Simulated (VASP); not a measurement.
# Sb2Pt (Geversite): structure and properties in VASP, part 2 of 4

What structure does Sb2Pt (Geversite) take at this level, and what are its properties? The start is a cell from a database of measured crystal structures.

VASP 6.6.1; r2SCAN with D3(BJ); plane waves and PAW (Pt, Sb).

Still holding for the runs below: The gap is under twice the smearing width, so the edge states are partly filled and the run can't tell a small gap from a semimetal.

So far, gap on the k-mesh (eV): step 2 (full relaxation (r2SCAN + D3(BJ))) 0.0429. The relaxed cell has a = 6.466 Å (conventional setting).

**3. Second relaxation**

A relaxation keeps the plane waves of the cell it began with, so it is repeated from the new cell, on a basis made for it.

Input file INCAR:

```
SYSTEM = Sb2Pt
PREC = Accurate
ENCUT = 400
EDIFF = 1E-06
NELM = 100
ISMEAR = 0
SIGMA = 0.05
LREAL = .FALSE.
ALGO = Normal
METAGGA = R2SCAN
IVDW = 12
VDW_S6 = 1
VDW_S8 = 0.78981345
VDW_A1 = 0.49484001
VDW_A2 = 5.73083694
LASPH = .TRUE.
NBANDS = 52
LORBIT = 11
LWAVE = .FALSE.
LCHARG = .FALSE.
KPAR = 4
IBRION = 2
NSW = 60
ISIF = 3
EDIFFG = -0.01
```

Input file POSCAR:

```
Sb2Pt
1.0
    6.4662014977      0.0000000000      0.0000000000
    0.0000000000      6.4662014977      0.0000000000
    0.0000000000      0.0000000000      6.4662014977
Pt Sb
4 8
Direct
    0.0000000000      0.5000000000      0.5000000000
    0.5000000000      0.5000000000      0.0000000000
    0.5000000000      0.0000000000      0.5000000000
    0.0000000000      0.0000000000      0.0000000000
    0.3752714340      0.1247285660      0.8752714340
    0.1247285660      0.8752714340      0.3752714340
    0.8752714340      0.3752714340      0.1247285660
    0.6247285660      0.6247285660      0.6247285660
    0.6247285660      0.8752714340      0.1247285660
    0.8752714340      0.1247285660      0.6247285660
    0.1247285660      0.6247285660      0.8752714340
    0.3752714340      0.3752714340      0.3752714340
```

Input file KPOINTS:

```
Automatic mesh
0
Gamma
4 4 4
0 0 0
```

The projector-augmented-wave data sets are Pt and Sb (PBE family, release 64).

Started as:

```sh
$ mpirun -np 4 vasp_std
```

Output:

```text
[banner, memory and clock lines left out]
running    4 mpi-ranks, on    1 nodes
 distrk:  each k-point on    1 cores,    4 groups
 distr:  one band on    1 cores,    1 groups

 POSCAR found type information on POSCAR PtSb
 POSCAR found :  2 types and      12 ions
 [... a notice as in an earlier step ...]

 LDA part: xc-table for (None), standard interpolation
 POSCAR, INCAR and KPOINTS ok, starting setup
 FFT: planning ... GRIDC
 FFT: planning ... GRID_SOFT
 FFT: planning ... GRID
 WAVECAR not read
 entering main loop
       N       E                     dE             d eps       ncg     rms          rms(c)
DAV:   1     0.690436857108E+02    0.69044E+02   -0.27563E+04  1144   0.110E+03
DAV:   2    -0.406684221880E+03   -0.47573E+03   -0.44954E+03  1360   0.228E+02
DAV:   3    -0.435359522851E+03   -0.28675E+02   -0.27951E+02  1348   0.606E+01
DAV:   4    -0.435917973034E+03   -0.55845E+00   -0.55395E+00  1332   0.881E+00
DAV:   5    -0.435929517755E+03   -0.11545E-01   -0.11538E-01  1300   0.136E+00    0.170E+01
DAV:   6    -0.418592833257E+03    0.17337E+02   -0.14908E+01  1196   0.218E+01    0.830E+00
DAV:   7    -0.418036259716E+03    0.55657E+00   -0.22384E+00  1204   0.906E+00    0.572E+00
DAV:   8    -0.418116209438E+03   -0.79950E-01   -0.36028E-01  1244   0.219E+00    0.188E+00
DAV:   9    -0.418080546953E+03    0.35662E-01   -0.14035E-01  1212   0.221E+00    0.309E-01
DAV:  10    -0.418084432006E+03   -0.38851E-02   -0.13137E-02  1272   0.434E-01    0.198E-01
DAV:  11    -0.418084662027E+03   -0.23002E-03   -0.34615E-04  1292   0.877E-02    0.139E-01
DAV:  12    -0.418084546033E+03    0.11599E-03   -0.40122E-04  1264   0.112E-01    0.177E-02
DAV:  13    -0.418084545784E+03    0.24814E-06   -0.24004E-05  1240   0.241E-02    0.549E-03
DAV:  14    -0.418084545055E+03    0.72977E-06   -0.15712E-06   712   0.720E-03
   1 F= -.42142470E+03 E0= -.42142238E+03  d E =-.421425E+03
 curvature:   0.00 expect dE= 0.000E+00 dE for cont linesearch  0.000E+00
 trial: gam= 0.00000 g(F)=  0.253E-05 g(S)=  0.823E-06 ort = 0.000E+00 (trialstep = 0.100E+01)
 search vector abs. value=  0.335E-05
 reached required accuracy - stopping structural energy minimisation
```

The job ended after 69 s (4 MPI ranks of Intel Xeon 6975P-C (Granite Rapids), shared host; peak memory 1.3 GiB).

Parts of OUTCAR (step 3):

```text
  LATTYP: Found a simple cubic cell.
 ALAT       =     6.4662014977

 Found     11 irreducible k-points:

   ENCUT  =  400.0 eV  29.40 Ry    5.42 a.u.  10.54 10.54 10.54*2*pi/ulx,y,z

   NELECT =      80.0000    total number of electrons

 E-fermi :   9.1196

 k-point     1 :       0.0000    0.0000    0.0000
  band No.  band energies     occupation
    ...
     39       8.5201      2.00000
     40       8.5201      2.00000
     41       9.1423      0.52233
     42       9.1423      0.52233
     43       9.1423      0.52233
     44      10.1851      0.00000
     45      12.5578      0.00000
     46      12.5578      0.00000
     47      12.5578      0.00000
     48      13.7618      0.00000
    ...

 k-point     2 :       0.2500    0.0000    0.0000
  band No.  band energies     occupation
    ...
     36       7.0551      2.00000
     37       7.4203      2.00000
     38       8.0821      2.00000
     39       8.1917      2.00000
     40       9.0993      1.43422
     41       9.4086      0.00000
     42       9.4449      0.00000
     43       9.5418      0.00000
     44      10.5017      0.00000
     45      11.9110      0.00000
    ...

 Edisp (eV)   -3.34016

  Total       0.00826     0.00826     0.00826    -0.00000     0.00000     0.00000
  in kB       0.04894     0.04894     0.04894    -0.00000     0.00000     0.00000
  external pressure =        0.05 kB  Pullay stress =        0.00 kB

  energy-cutoff  :      400.00
  volume of cell :      270.36
      direct lattice vectors                 reciprocal lattice vectors
     6.466201498  0.000000000  0.000000000     0.154650300  0.000000000  0.000000000
     0.000000000  6.466201498  0.000000000     0.000000000  0.154650300  0.000000000
     0.000000000  0.000000000  6.466201498     0.000000000  0.000000000  0.154650300

 POSITION                                       TOTAL-FORCE (eV/Angst)
 -----------------------------------------------------------------------------------
      0.00000      3.23310      3.23310         0.000000     -0.000000      0.000000
      3.23310      3.23310      0.00000         0.000000     -0.000000      0.000000
      3.23310      0.00000      3.23310         0.000000     -0.000000      0.000000
      0.00000      0.00000      0.00000         0.000000     -0.000000      0.000000
      2.42658      0.80652      5.65968         0.001478     -0.001478      0.001478
      0.80652      5.65968      2.42658        -0.001478      0.001478      0.001478
      5.65968      2.42658      0.80652         0.001478      0.001478     -0.001478
      4.03962      4.03962      4.03962        -0.001478     -0.001478     -0.001478
      4.03962      5.65968      0.80652        -0.001478      0.001478     -0.001478
      5.65968      0.80652      4.03962         0.001478     -0.001478     -0.001478
      0.80652      4.03962      5.65968        -0.001478     -0.001478      0.001478
      2.42658      2.42658      2.42658         0.001478      0.001478      0.001478
 -----------------------------------------------------------------------------------
    total drift:                                0.000000     -0.000000     -0.000000

  FREE ENERGIE OF THE ION-ELECTRON SYSTEM (eV)
  ---------------------------------------------------
  free  energy   TOTEN  =      -421.4247039081 eV

  energy  without entropy=     -421.4200467522  energy(sigma->0) =     -421.42237533

 total charge
# of ion       s       p       d       tot
------------------------------------------
    1        0.692   0.707   8.054   9.453
    2        0.692   0.707   8.054   9.453
    3        0.692   0.707   8.054   9.453
    4        0.692   0.707   8.054   9.453
    5        1.127   1.227   0.064   2.419
    6        1.127   1.227   0.064   2.419
    7        1.127   1.227   0.064   2.419
    8        1.127   1.227   0.064   2.419
    9        1.127   1.227   0.064   2.419
   10        1.127   1.227   0.064   2.419
   11        1.127   1.227   0.064   2.419
   12        1.127   1.227   0.064   2.419
--------------------------------------------------
tot         11.787  12.645  32.733  57.164

[... 8 parts as in an earlier step ...]

[... 4 further parts left out ...]
```

Little changed from the start: no atom moved by 0.005 Å and no cell edge by 0.1 %.

This step gave:

| Property | Result |
| --- | --- |
| free energy (TOTEN) | -421.4247 eV |
| energy at zero smearing | -421.4224 eV |
| pressure | 0.004894 GPa |
| SCF cycles over all ionic steps | 14 |
| gap on the k-mesh | 0.04300 eV |
| least direct gap on the k-mesh | 0.3093 eV |

It ends with a largest force of 0.003 eV/Å and a pressure of 0.00 GPa. The volume moved by under 0.01 %: the run met its threshold at the first step.

**4. Density, ELF and potential (r2SCAN + D3(BJ))**

The relaxed cell gets a fresh self-consistent run, on a basis set for its own volume, to fix the density and to check the remaining stress.

INCAR, as its differences from that of step 3:

```diff
@@ -19,7 +19,5 @@
 LWAVE = .FALSE.
-LCHARG = .FALSE.
-KPAR = 4
-IBRION = 2
-NSW = 60
-ISIF = 3
-EDIFFG = -0.01
+LCHARG = .TRUE.
+ISIF = 2
+LELF = .TRUE.
+LVHAR = .TRUE.
```

POSCAR is that of step 3.

KPOINTS is that of step 3.

Started as:

```sh
$ mpirun -np 4 vasp_std
```

Output:

```text
[banner, memory and clock lines left out]
running    4 mpi-ranks, on    1 nodes
 distrk:  each k-point on    4 cores,    1 groups
 distr:  one band on    1 cores,    4 groups

 POSCAR found type information on POSCAR PtSb
 POSCAR found :  2 types and      12 ions
 [... a notice as in an earlier step ...]

 LDA part: xc-table for (None), standard interpolation
 POSCAR, INCAR and KPOINTS ok, starting setup
 FFT: planning ... GRIDC
 FFT: planning ... GRID_SOFT
 FFT: planning ... GRID
 WAVECAR not read
 entering main loop
       N       E                     dE             d eps       ncg     rms          rms(c)
DAV:   1     0.690436857095E+02    0.69044E+02   -0.27563E+04  1144   0.110E+03
[... 1 cycle as in an earlier step ...]
DAV:   3    -0.435359522852E+03   -0.28675E+02   -0.27951E+02  1348   0.606E+01
[... 2 cycles as in an earlier step ...]
DAV:   6    -0.418592833258E+03    0.17337E+02   -0.14908E+01  1196   0.218E+01    0.830E+00
DAV:   7    -0.418036259717E+03    0.55657E+00   -0.22384E+00  1204   0.906E+00    0.572E+00
DAV:   8    -0.418116209439E+03   -0.79950E-01   -0.36028E-01  1244   0.219E+00    0.188E+00
[... 2 cycles as in an earlier step ...]
DAV:  11    -0.418084662028E+03   -0.23002E-03   -0.34615E-04  1292   0.877E-02    0.139E-01
DAV:  12    -0.418084546033E+03    0.11600E-03   -0.40122E-04  1264   0.112E-01    0.177E-02
DAV:  13    -0.418084545786E+03    0.24714E-06   -0.24004E-05  1240   0.241E-02    0.549E-03
DAV:  14    -0.418084545054E+03    0.73162E-06   -0.15712E-06   712   0.720E-03
   1 F= -.42142470E+03 E0= -.42142238E+03  d E =-.465716E-02
```

Wall time 71 s (4 MPI ranks); peak memory 0.77 GiB.

OUTCAR, selected parts (step 4):

```text
 Found     11 irreducible k-points:

   NELECT =      80.0000    total number of electrons

 E-fermi :   9.1196

 Edisp (eV)   -3.34016

  Total       0.00826     0.00826     0.00826    -0.00000    -0.00000     0.00000
  in kB       0.04894     0.04894     0.04894    -0.00000    -0.00000     0.00000
  external pressure =        0.05 kB  Pullay stress =        0.00 kB

  FREE ENERGIE OF THE ION-ELECTRON SYSTEM (eV)
  ---------------------------------------------------
  free  energy   TOTEN  =      -421.4247039074 eV

  energy  without entropy=     -421.4200467514  energy(sigma->0) =     -421.42237533

[... 18 parts as in an earlier step ...]
```

Numbers from this step:

| Item | Value |
| --- | --- |
| SCF cycles | 14 |

Valence electrons inside each PAW sphere by angular momentum. Sphere charges, by row:

```
atom  s (e)  p (e)  d (e)  tot (e)
 Pt1  0.692  0.707  8.054    9.453
 Pt2  0.692  0.707  8.054    9.453
 Pt3  0.692  0.707  8.054    9.453
 Pt4  0.692  0.707  8.054    9.453
 Sb5  1.127  1.227  0.064    2.419
 Sb6  1.127  1.227  0.064    2.419
 Sb7  1.127  1.227  0.064    2.419
 Sb8  1.127  1.227  0.064    2.419
 Sb9  1.127  1.227  0.064    2.419
Sb10  1.127  1.227  0.064    2.419
Sb11  1.127  1.227  0.064    2.419
Sb12  1.127  1.227  0.064    2.419
```

Electrostatic potential energy in the ac plane at fractional y = 0.000, with atoms of Pt within 0.2 Å of it. With pseudopotentials it is smooth inside the atoms' cores, unlike the true potential.

Ten even steps from '0' (-63 eV) to '9' (3 eV), each cell a mean:
```
015898668999999730
247987446899999963
789987446899999987
999998668999999999
999999889999998888
999999999899997557
899999975468986336
899999841026997557
988999720004898888
876789730015999999
853589853247999999
853589997789999999
876789999999999999
998999999988899999
899999999864689999
468999999853489975
026999999864689841
004899889888899720
```
Columns run along a (6.5 Å; values clipped at the 3rd and 97th percentile), rows up along c (6.5 Å). Atoms in or near the plane, at fractional coordinates: Pt at (0.50, 0.50), Pt at (0.00, 0.00).

ELF in the ac plane at fractional y = 0.000, with atoms of Pt within 0.2 Å of it. It is the smooth field of the valence electrons, not physical close to the nuclei.

Ten even steps from '_' (0.01) to '@' (0.87), each cell a mean:
```
____--==**##%%%%@@@@%%**++======::__
..--==++##%%%%%%%%%%**--::::--==--..
====--++##%%%%%%%%##==..__..--======
==------++##%%%%##**--....::++****++
++--....--**######++--::::==##%%%%##
**--..__::==++++====----==**%%%%%%%%
##++::....--==------====++##%%%%%%%%
@@%%++------==::____..--==##%%%%%%@@
@@@@##**++====..______::==**####%%@@
@@@@%%####++==..______--======++##@@
%%%%%%%%%%**==--::..::==----::::++##
##%%%%%%%%**==--==========::....::++
##%%%%%%**==----==++**##**==....::==
**######++::..::==**%%%%##**--::::==
==++++++--..__::++##%%%%%%##++==--==
::--==--::....--**%%%%%%%%%%**====--
__..--------==**%%@@@@%%%%##**==::..
____--==++**##%%@@@@@@%%##**++--..__
```
Columns run along a (6.5 Å), rows up along c (6.5 Å). Atoms in or near the plane, at fractional coordinates: Pt at (0.50, 0.50), Pt at (0.00, 0.00).

Valence density in the ac plane at fractional y = 0.000, with atoms of Pt within 0.2 Å of it. It is the smooth field of the valence electrons, not physical close to the nuclei.

Ten even steps from '0' (0.1 e/Å³) to '9' (3.4 e/Å³), each cell a mean:
```
863100001000000147
531000000000000124
210000000000000011
000000000000000000
000000000000000000
000000001100000000
000000013321000000
000000136752100000
000000158963100000
000000147863000000
000000124531000000
000000011110000000
000000000000000000
000000000000000000
110000000000000001
321000000000000013
652000000000000136
973100000100000248
```
Columns run along a (6.5 Å), rows up along c (6.5 Å). Atoms in or near the plane, at fractional coordinates: Pt at (0.50, 0.50), Pt at (0.00, 0.00).

In this run the pressure is 0.00 GPa, small enough to go on.

[end of part 2 of 4]

[Lines on the potential files, build, host, timing and source positions are cut from VASP's logs without a mark.]

[Logs are printed without paths, hosts, clocks, repeated set-up lines and the standing remarks that a program may print on its own settings, such as how far it seeks lower states.]

[Hosts, paths, dates, database ids (printed as entryN), source tags and the programs' standing remarks are cut or masked in the printed files.]

[A measured line is paired with the nearest computed mode of its activity, which favours agreement.]

[In band tables of VASP the shares of atoms and orbitals are scaled to a sum of 1 inside the atoms' spheres.]
